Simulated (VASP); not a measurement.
# Converging a slab model of a single sheet of MoS2, part 3 of 4

Aim: find which settings matter for a slab model of a single sheet of MoS2, and what they cost.

VASP 6.6.1, plane waves and PAW; the level of theory is named at each step.

So far. Step 9 (Another vacuum, vacuum width 24): Against the base run its depth below the vacuum changes by +0.00 eV and the energy by +0.1 meV an atom.

## (11) A lower cutoff, ENCUT 210

Level of this step: PBEsol, no spin polarisation; plane waves and PAW (S, Mo) (VASP).

A lower cutoff is cheaper, and the test is whether a potential difference survives it better than the total energy.

Contents of INCAR:

```
SYSTEM = MoS2
PREC = Normal
ENCUT = 210
EDIFF = 1E-06
NELM = 120
ISMEAR = 0
SIGMA = 0.05
LREAL = .FALSE.
ALGO = Normal
GGA = PS
NBANDS = 15
LORBIT = 11
LWAVE = .FALSE.
LCHARG = .FALSE.
KPAR = 4
IDIPOL = 3
LDIPOL = .TRUE.
DIPOL = 0.5 0.5 0.5
LVHAR = .TRUE.
LVACPOTAV = .TRUE.
```

Contents of POSCAR:

```
MoS2
1.0
    3.1690000000      0.0000000000      0.0000000000
   -1.5845000000      2.7444345050      0.0000000000
    0.0000000000      0.0000000000     18.1302960000
S Mo
2 1
Direct
    0.6666666670      0.3333333330      0.5863277690
    0.6666666670      0.3333333330      0.4136722310
    0.3333333330      0.6666666670      0.5000000000
```

Contents of KPOINTS:

```
Automatic mesh
0
Gamma
9 9 1
0 0 0
```

PAW data sets: S and Mo (PBE family, release 64).

Launch:

```
$ mpirun -np 4 vasp_std
```

What it wrote:

```text
[... set-up lines as in an earlier step ...]
 entering main loop
       N       E                     dE             d eps       ncg     rms          rms(c)
DAV:   1     0.749862699478E+02    0.74986E+02   -0.44338E+03   384   0.451E+02
DAV:   2    -0.178570504951E+02   -0.92843E+02   -0.87467E+02   562   0.139E+02
DAV:   3    -0.246869177179E+02   -0.68299E+01   -0.67488E+01   465   0.459E+01
DAV:   4    -0.248090499390E+02   -0.12213E+00   -0.12201E+00   444   0.690E+00
[...]
DAV:  21    -0.232621653630E+02   -0.59731E-05   -0.64364E-07   376   0.504E-03    0.165E-03
DAV:  22    -0.232621666434E+02   -0.12804E-05   -0.11427E-07   348   0.201E-03    0.241E-03
DAV:  23    -0.232621673435E+02   -0.70009E-06   -0.32314E-08   348   0.117E-03
 [... a notice as in an earlier step ...]

   1 F= -.23262167E+02 E0= -.23262167E+02  d E =-.414476E-13
```

Elapsed: 1.8 s, on 4 MPI ranks of Intel Xeon 6975P-C (Granite Rapids), shared host; peak memory 0.51 GiB.

Parts of OUTCAR (step 11):

```text
  Total       -3.0398731     -3.0398731     -2.8671067      0.0000000     -0.0000000      0.0000000
  in kB      -30.8877327    -30.8877327    -29.1322771      0.0000000     -0.0000000      0.0000000
  external PRESSURE =     -30.3025809 kB  Pullay stress =       0.0000000 kB

 POSITION                                       TOTAL-FORCE (eV/Angst)
 -----------------------------------------------------------------------------------
      1.58450      0.91481     10.63030        -0.000000     -0.000000     -0.269369
      1.58450      0.91481      7.50000         0.000000      0.000000      0.269369
     -0.00000      1.82962      9.06515        -0.000000     -0.000000     -0.000000
 -----------------------------------------------------------------------------------
    total drift:                               -0.000054      0.000031      0.000000

  FREE ENERGIE OF THE ION-ELECTRON SYSTEM (eV)
  ---------------------------------------------------
  free  energy   TOTEN  =       -23.2621673435 eV

  energy  without entropy=      -23.2621673435  energy(sigma->0) =      -23.26216734

[... 1 part as in an earlier step ...]

[... 2 further parts left out ...]
[key lines of the parts left out:]
E-fermi :  -1.9737
```

This step gave:

| Quantity | Value |
| --- | --- |
| electronic cycles | 23 |
| free energy (TOTEN) | -23.26 eV |
| Fermi energy | -1.974 eV |
| vacuum levels | 3.725, 3.725 eV |
| ionisation potentials of the upper and lower face | 5.941, 5.941 eV |
| electron affinities of the upper and lower face | 4.216, 4.216 eV |
| highest filled level below the vacuum | 5.941 eV |
| gap on the k-mesh | 1.726 eV |
| least direct gap on the k-mesh | 1.726 eV |

Against the base run its depth below the vacuum changes by -0.02 eV and the energy by +32.9 meV an atom.

## (12) A lower cutoff, ENCUT 280

Changes to INCAR since step 11:

```diff
@@ -2,3 +2,3 @@
 PREC = Normal
-ENCUT = 210
+ENCUT = 280
 EDIFF = 1E-06
```

POSCAR is that of step 11.

KPOINTS is that of step 11.

Launch:

```
$ mpirun -np 4 vasp_std
```

What it wrote:

```text
[... set-up lines as in an earlier step ...]
 entering main loop
       N       E                     dE             d eps       ncg     rms          rms(c)
DAV:   1     0.884944636291E+02    0.88494E+02   -0.48486E+03   368   0.556E+02
DAV:   2    -0.165617532282E+02   -0.10506E+03   -0.98887E+02   574   0.154E+02
DAV:   3    -0.247712487634E+02   -0.82095E+01   -0.81161E+01   501   0.507E+01
DAV:   4    -0.249079521657E+02   -0.13670E+00   -0.13650E+00   458   0.772E+00
[...]
DAV:  21    -0.233397703749E+02   -0.14882E-05   -0.10578E-07   369   0.188E-03    0.922E-04
DAV:  22    -0.233397718714E+02   -0.14965E-05   -0.75338E-08   334   0.131E-03    0.670E-04
DAV:  23    -0.233397719897E+02   -0.11827E-06   -0.89446E-09   376   0.440E-04
 [... a notice as in an earlier step ...]

   1 F= -.23339772E+02 E0= -.23339772E+02  d E =-.124630E-10
```

The job ended after 2.6 s (4 MPI ranks; peak memory 0.53 GiB; 8.3 s of CPU time).

From OUTCAR (step 12):

```text
  Total       -1.3935160     -1.3935160     -1.1484223      0.0000000     -0.0000000      0.0000000
  in kB      -14.1593244    -14.1593244    -11.6689609      0.0000000     -0.0000000      0.0000000
  external PRESSURE =     -13.3292033 kB  Pullay stress =       0.0000000 kB

 POSITION                                       TOTAL-FORCE (eV/Angst)
 -----------------------------------------------------------------------------------
      1.58450      0.91481     10.63030         0.000000     -0.000000     -0.272727
      1.58450      0.91481      7.50000        -0.000000      0.000000      0.272727
     -0.00000      1.82962      9.06515         0.000000      0.000000      0.000000
 -----------------------------------------------------------------------------------
    total drift:                               -0.000005      0.000003     -0.000000

  FREE ENERGIE OF THE ION-ELECTRON SYSTEM (eV)
  ---------------------------------------------------
  free  energy   TOTEN  =       -23.3397719897 eV

  energy  without entropy=      -23.3397719897  energy(sigma->0) =      -23.33977199

[... 1 part as in an earlier step ...]

[... 2 further parts left out ...]
[key lines of the parts left out:]
E-fermi :  -2.0080
```

This step gave:

- free energy (TOTEN): -23.34 eV
- Fermi energy: -2.008 eV
- vacuum levels: 3.744, 3.744 eV
- ionisation potentials of the upper and lower face: 5.963, 5.963 eV
- electron affinities of the upper and lower face: 4.236, 4.236 eV
- highest filled level below the vacuum: 5.963 eV
- gap on the k-mesh: 1.727 eV
- least direct gap on the k-mesh: 1.727 eV

Against the base run its depth below the vacuum changes by -0.00 eV and the energy by +7.0 meV an atom.

## (13) Another smearing width, SIGMA 0.02

The width trades sharpness at the Fermi level against the mesh needed.

Changes to INCAR since step 12:

```diff
@@ -2,3 +2,3 @@
 PREC = Normal
-ENCUT = 280
+ENCUT = 350
 EDIFF = 1E-06
@@ -6,3 +6,3 @@
 ISMEAR = 0
-SIGMA = 0.05
+SIGMA = 0.02
 LREAL = .FALSE.
```

POSCAR is that of step 12.

KPOINTS is that of step 12.

Launch:

```
$ mpirun -np 4 vasp_std
```

What it wrote:

```text
[... set-up lines as in an earlier step ...]
 entering main loop
       N       E                     dE             d eps       ncg     rms          rms(c)
DAV:   1     0.105905764714E+03    0.10591E+03   -0.53193E+03   360   0.669E+02
[... 1 cycle as in an earlier step ...]
DAV:   3    -0.247426939115E+02   -0.10085E+02   -0.99654E+01   493   0.578E+01
[... 2 cycles as in an earlier step ...]
DAV:   6    -0.237698477160E+02    0.11620E+01   -0.46108E+00   423   0.161E+01    0.871E+00
DAV:   7    -0.235975847755E+02    0.17226E+00   -0.24326E+00   438   0.136E+01    0.727E+00
DAV:   8    -0.233640148481E+02    0.23357E+00   -0.35198E-01   451   0.536E+00    0.142E+00
DAV:   9    -0.233639618868E+02    0.52961E-04   -0.61543E-02   486   0.170E+00    0.541E-01
DAV:  10    -0.233608368075E+02    0.31251E-02   -0.90152E-03   493   0.797E-01    0.122E-01
DAV:  11    -0.233606776236E+02    0.15918E-03   -0.85305E-04   472   0.266E-01    0.919E-02
[... 1 cycle as in an earlier step ...]
DAV:  13    -0.233605722944E+02    0.61004E-04   -0.34291E-04   479   0.104E-01    0.675E-02
DAV:  14    -0.233607000462E+02   -0.12775E-03   -0.66308E-05   423   0.720E-02    0.354E-02
DAV:  15    -0.233607728258E+02   -0.72780E-04   -0.23171E-05   451   0.315E-02    0.963E-03
DAV:  16    -0.233608207992E+02   -0.47973E-04   -0.91383E-06   430   0.138E-02    0.409E-03
DAV:  17    -0.233608453268E+02   -0.24528E-04   -0.47991E-06   455   0.795E-03    0.198E-03
DAV:  18    -0.233608686325E+02   -0.23306E-04   -0.63343E-07   408   0.355E-03    0.294E-03
DAV:  19    -0.233608963586E+02   -0.27726E-04   -0.20647E-06   403   0.603E-03    0.176E-03
DAV:  20    -0.233609029470E+02   -0.65884E-05   -0.31013E-07   377   0.298E-03    0.673E-04
[... 1 cycle as in an earlier step ...]
DAV:  22    -0.233609054927E+02   -0.48722E-06   -0.24847E-08   348   0.814E-04
 [... a notice as in an earlier step ...]

   1 F= -.23360905E+02 E0= -.23360905E+02  d E =-.118081E-19
```

Run time: 3 s. Hardware: 4 MPI ranks; peak memory 0.6 GiB; 9.8 s of CPU time.

From OUTCAR (step 13):

```text
  Total       -1.1872549     -1.1872549     -0.9250418      0.0000000      0.0000000      0.0000000
  in kB      -12.0635341    -12.0635341     -9.3992223      0.0000000      0.0000000      0.0000000
  external PRESSURE =     -11.1754302 kB  Pullay stress =       0.0000000 kB

 POSITION                                       TOTAL-FORCE (eV/Angst)
 -----------------------------------------------------------------------------------
      1.58450      0.91481     10.63030         0.000000     -0.000000     -0.274291
      1.58450      0.91481      7.50000        -0.000000      0.000000      0.274291
     -0.00000      1.82962      9.06515        -0.000000     -0.000000      0.000000
 -----------------------------------------------------------------------------------
    total drift:                               -0.000002      0.000001      0.000000

  FREE ENERGIE OF THE ION-ELECTRON SYSTEM (eV)
  ---------------------------------------------------
  free  energy   TOTEN  =       -23.3609054927 eV

[... 3 parts as in an earlier step ...]

[... 1 further part left out ...]
[key lines of the parts left out:]
E-fermi :  -2.0966
```

This step gave:

```yaml
electronic_cycles: 22
free_energy_toten: -23.36 eV
fermi_energy: -2.097 eV
gap_on_the_k_mesh: 1.728 eV
least_direct_gap_on_the_k_mesh: 1.728 eV
```

Against the base run its depth below the vacuum changes by +0.00 eV and the energy by +0.0 meV an atom.

## (14) Another smearing width, SIGMA 0.4

Changes to INCAR since step 13:

```diff
@@ -6,3 +6,3 @@
 ISMEAR = 0
-SIGMA = 0.02
+SIGMA = 0.4
 LREAL = .FALSE.
```

POSCAR is that of step 13.

KPOINTS is that of step 13.

Launch:

```
$ mpirun -np 4 vasp_std
```

What it wrote:

```text
[... set-up lines as in an earlier step ...]
 entering main loop
       N       E                     dE             d eps       ncg     rms          rms(c)
DAV:   1     0.105832806606E+03    0.10583E+03   -0.53193E+03   360   0.669E+02
DAV:   2    -0.146580984665E+02   -0.12049E+03   -0.11447E+03   553   0.167E+02
DAV:   3    -0.247427029479E+02   -0.10085E+02   -0.99653E+01   493   0.578E+01
DAV:   4    -0.249265482823E+02   -0.18385E+00   -0.18324E+00   480   0.938E+00
[...]
DAV:  20    -0.233609158681E+02   -0.65898E-05   -0.30927E-07   377   0.297E-03    0.672E-04
DAV:  21    -0.233609179365E+02   -0.20683E-05   -0.11798E-07   355   0.152E-03    0.639E-04
DAV:  22    -0.233609184169E+02   -0.48044E-06   -0.24684E-08   362   0.810E-04
 [... a notice as in an earlier step ...]

   1 F= -.23360918E+02 E0= -.23360832E+02  d E =-.172070E-03
```

Wall time 3 s (4 MPI ranks); peak memory 0.59 GiB.

From OUTCAR (step 14):

```text
  Total       -1.1867810     -1.1867810     -0.9253368      0.0000000      0.0000000     -0.0000000
  in kB      -12.0587187    -12.0587187     -9.4022204      0.0000000      0.0000000     -0.0000000
  external PRESSURE =     -11.1732193 kB  Pullay stress =       0.0000000 kB

 POSITION                                       TOTAL-FORCE (eV/Angst)
 -----------------------------------------------------------------------------------
      1.58450      0.91481     10.63030        -0.000000      0.000000     -0.274385
      1.58450      0.91481      7.50000        -0.000000      0.000000      0.274385
     -0.00000      1.82962      9.06515         0.000000     -0.000000      0.000000
 -----------------------------------------------------------------------------------
    total drift:                               -0.000002      0.000001      0.000000

  FREE ENERGIE OF THE ION-ELECTRON SYSTEM (eV)
  ---------------------------------------------------
  free  energy   TOTEN  =       -23.3609184169 eV

  energy  without entropy=      -23.3607463466  energy(sigma->0) =      -23.36083238

[... 2 parts as in an earlier step ...]

[... 1 further part left out ...]
[key lines of the parts left out:]
E-fermi :  -1.3392
```

Numbers from this step:

| Quantity | Value |
| --- | --- |
| energy at zero smearing | -23.36 eV |
| Fermi energy | -1.339 eV |
| electron affinities of the upper and lower face | 4.235, 4.235 eV |

Against the base run its depth below the vacuum changes by +0.00 eV and the energy by +0.0 meV an atom.

## (15) Another level, functional LDA, disp none

This step: LDA, no spin polarisation; plane waves and PAW (S, Mo) (VASP 6.6.1).

Beside the numerical settings stands the choice of exchange and correlation.

Changes to INCAR since step 14:

```diff
@@ -6,6 +6,6 @@
 ISMEAR = 0
-SIGMA = 0.4
+SIGMA = 0.05
 LREAL = .FALSE.
 ALGO = Normal
-GGA = PS
+GGA = CA
 NBANDS = 15
```

POSCAR is that of step 14.

KPOINTS is that of step 14.

Launch:

```
$ mpirun -np 4 vasp_std
```

What it wrote:

```text
[banner, memory and clock lines left out]
running    4 mpi-ranks, on    1 nodes
 distrk:  each k-point on    1 cores,    4 groups
 distr:  one band on    1 cores,    1 groups

 POSCAR found type information on POSCAR S Mo
 POSCAR found :  2 types and       3 ions
 [... a notice as in an earlier step ...]

 LDA part: xc-table for (Slater(with rela. corr.)+CA(PZ))
 , standard interpolation
 POSCAR, INCAR and KPOINTS ok, starting setup
 FFT: planning ... GRIDC
 FFT: planning ... GRID_SOFT
 FFT: planning ... GRID
 WAVECAR not read
 entering main loop
       N       E                     dE             d eps       ncg     rms          rms(c)
DAV:   1     0.105218402962E+03    0.10522E+03   -0.53203E+03   360   0.669E+02
DAV:   2    -0.155584814289E+02   -0.12078E+03   -0.11505E+03   553   0.168E+02
DAV:   3    -0.258032051332E+02   -0.10245E+02   -0.10120E+02   493   0.584E+01
DAV:   4    -0.259952807678E+02   -0.19208E+00   -0.19140E+00   473   0.958E+00
DAV:   5    -0.260008620195E+02   -0.55813E-02   -0.55729E-02   500   0.154E+00    0.258E+01
DAV:   6    -0.248017593088E+02    0.11991E+01   -0.48069E+00   423   0.165E+01    0.828E+00
DAV:   7    -0.246223444953E+02    0.17941E+00   -0.25563E+00   445   0.140E+01    0.736E+00
DAV:   8    -0.243785068178E+02    0.24384E+00   -0.35185E-01   465   0.539E+00    0.153E+00
DAV:   9    -0.243772784199E+02    0.12284E-02   -0.65039E-02   507   0.175E+00    0.573E-01
DAV:  10    -0.243743089768E+02    0.29694E-02   -0.95211E-03   493   0.830E-01    0.110E-01
DAV:  11    -0.243744022391E+02   -0.93262E-04   -0.83989E-04   472   0.264E-01    0.844E-02
DAV:  12    -0.243745236473E+02   -0.12141E-03   -0.18478E-04   465   0.106E-01    0.500E-02
DAV:  13    -0.243748398219E+02   -0.31617E-03   -0.38039E-04   451   0.102E-01    0.675E-02
DAV:  14    -0.243749480407E+02   -0.10822E-03   -0.48078E-05   423   0.597E-02    0.205E-02
DAV:  15    -0.243750807290E+02   -0.13269E-03   -0.23371E-05   423   0.236E-02    0.118E-02
DAV:  16    -0.243751136234E+02   -0.32894E-04   -0.96564E-06   465   0.155E-02    0.449E-03
DAV:  17    -0.243751513112E+02   -0.37688E-04   -0.39435E-06   456   0.877E-03    0.614E-03
DAV:  18    -0.243751668990E+02   -0.15588E-04   -0.20147E-06   424   0.484E-03    0.438E-03
DAV:  19    -0.243751906786E+02   -0.23780E-04   -0.12726E-06   387   0.512E-03    0.241E-03
DAV:  20    -0.243752053150E+02   -0.14636E-04   -0.92514E-07   366   0.360E-03    0.382E-03
DAV:  21    -0.243752072898E+02   -0.19748E-05   -0.14747E-07   369   0.252E-03    0.743E-04
DAV:  22    -0.243752093480E+02   -0.20583E-05   -0.13394E-07   327   0.180E-03    0.879E-04
DAV:  23    -0.243752097269E+02   -0.37890E-06   -0.28172E-08   362   0.968E-04
 [... a notice as in an earlier step ...]

   1 F= -.24375210E+02 E0= -.24375210E+02  d E =-.479772E-13
```

Wall time 2.6 s (4 MPI ranks); peak memory 0.54 GiB.

Parts of OUTCAR (step 15):

```text
   NELECT =      18.0000    total number of electrons

 E-fermi :  -2.1631

 k-point     1 :       0.0000    0.0000    0.0000
  band No.  band energies     occupation
    ...
      5      -4.9828      2.00000
      6      -4.1808      2.00000
      7      -3.8469      2.00000
      8      -3.8469      2.00000
      9      -2.4533      2.00000
     10       0.4461      0.00000
     11       0.4461      0.00000
     12       0.6803      0.00000
     13       0.6803      0.00000
     14       3.1495      0.00000
    ...

  Total       -1.8377147     -1.8377147     -1.4243296      0.0000000     -0.0000000      0.0000000
  in kB      -18.6727661    -18.6727661    -14.4724172      0.0000000     -0.0000000      0.0000000
  external PRESSURE =     -17.2726498 kB  Pullay stress =       0.0000000 kB

 POSITION                                       TOTAL-FORCE (eV/Angst)
 -----------------------------------------------------------------------------------
      1.58450      0.91481     10.63030         0.000000     -0.000000     -0.435916
      1.58450      0.91481      7.50000        -0.000000      0.000000      0.435916
     -0.00000      1.82962      9.06515         0.000000      0.000000      0.000000
 -----------------------------------------------------------------------------------
    total drift:                               -0.000002      0.000001      0.000000

  FREE ENERGIE OF THE ION-ELECTRON SYSTEM (eV)
  ---------------------------------------------------
  free  energy   TOTEN  =       -24.3752097269 eV

  energy  without entropy=      -24.3752097269  energy(sigma->0) =      -24.37520973

 vacuum level on the upper side and lower side of the slab         3.770         3.770

[... 9 parts as in an earlier step ...]

[... 9 further parts left out ...]
```

The PAW data sets were made with PBE, though LDA sets exist; this is a small mismatch.

Numbers from this step:

| Property | Result |
| --- | --- |
| electronic cycles | 23 |
| free energy (TOTEN) | -24.38 eV |
| Fermi energy | -2.163 eV |
| vacuum levels | 3.77, 3.77 eV |
| ionisation potentials of the upper and lower face | 6.175, 6.175 eV |
| electron affinities of the upper and lower face | 4.443, 4.443 eV |
| highest filled level below the vacuum | 6.175 eV |
| gap on the k-mesh | 1.732 eV |
| least direct gap on the k-mesh | 1.732 eV |

Force by atom:

```csv
atom,x (eV/Å),y (eV/Å),z (eV/Å),size
S1,0.000,0.000,-0.436,0.436
S2,0.000,0.000,0.436,0.436
Mo3,0.000,0.000,0.000,0.000
```

Against the base run its depth below the vacuum changes by +0.21 eV.

## (16) Another level, functional PBE, disp none

This step: PBE, no spin polarisation; plane waves and PAW (S, Mo) (VASP 6.6.1).

Changes to INCAR since step 15:

```diff
@@ -9,3 +9,3 @@
 ALGO = Normal
-GGA = CA
+GGA = PE
 NBANDS = 15
```

POSCAR is that of step 15.

KPOINTS is that of step 15.

Launch:

```
$ mpirun -np 4 vasp_std
```

What it wrote:

```text
[banner, memory and clock lines left out]
running    4 mpi-ranks, on    1 nodes
[...]
LDA part: xc-table for (Slater+PW92), standard interpolation
 POSCAR, INCAR and KPOINTS ok, starting setup
[...]
entering main loop
       N       E                     dE             d eps       ncg     rms          rms(c)
DAV:   1     0.107542015875E+03    0.10754E+03   -0.53170E+03   360   0.669E+02
DAV:   2    -0.131423670042E+02   -0.12068E+03   -0.11497E+03   561   0.167E+02
DAV:   3    -0.231818391573E+02   -0.10039E+02   -0.99241E+01   500   0.576E+01
DAV:   4    -0.233597730825E+02   -0.17793E+00   -0.17733E+00   466   0.922E+00
[...]
DAV:  21    -0.217899145901E+02   -0.20286E-05   -0.74170E-08   355   0.157E-03    0.440E-04
DAV:  22    -0.217899164433E+02   -0.18531E-05   -0.96390E-08   320   0.127E-03    0.785E-04
DAV:  23    -0.217899166012E+02   -0.15792E-06   -0.19991E-08   355   0.827E-04
 [... a notice as in an earlier step ...]

   1 F= -.21789917E+02 E0= -.21789917E+02  d E =-.347029E-12
```

The job ended after 3.2 s (4 MPI ranks; peak memory 0.6 GiB).

From OUTCAR (step 16):

```text
  Total        0.4089140      0.4089140      0.1292201      0.0000000      0.0000000      0.0000000
  in kB        4.1549187      4.1549187      1.3129875      0.0000000      0.0000000      0.0000000
  external PRESSURE =       3.2076083 kB  Pullay stress =       0.0000000 kB

 POSITION                                       TOTAL-FORCE (eV/Angst)
 -----------------------------------------------------------------------------------
      1.58450      0.91481     10.63030         0.000000     -0.000000      0.064190
      1.58450      0.91481      7.50000        -0.000000      0.000000     -0.064190
     -0.00000      1.82962      9.06515         0.000000      0.000000      0.000000
 -----------------------------------------------------------------------------------
    total drift:                               -0.000002      0.000001      0.000000

  FREE ENERGIE OF THE ION-ELECTRON SYSTEM (eV)
  ---------------------------------------------------
  free  energy   TOTEN  =       -21.7899166012 eV

  energy  without entropy=      -21.7899166012  energy(sigma->0) =      -21.78991660

[... 2 parts as in an earlier step ...]

[... 1 further part left out ...]
[key lines of the parts left out:]
E-fermi :  -1.9381
```

Against the base run its depth below the vacuum changes by -0.04 eV.

(Continued in part 4 of 4.)

[Lines on the potential files, build, host, timing and source positions are cut from VASP's logs without a mark.]

[Logs are printed without paths, hosts, clocks, repeated set-up lines and the standing remarks that a program may print on its own settings, such as how far it seeks lower states.]

[Hosts, paths, dates, database ids (printed as entryN), source tags and the programs' standing remarks are cut or masked in the printed files.]

[In band tables of VASP the shares of atoms and orbitals are scaled to a sum of 1 inside the atoms' spheres.]

[Runs that stopped without an error message from VASP are left out.]
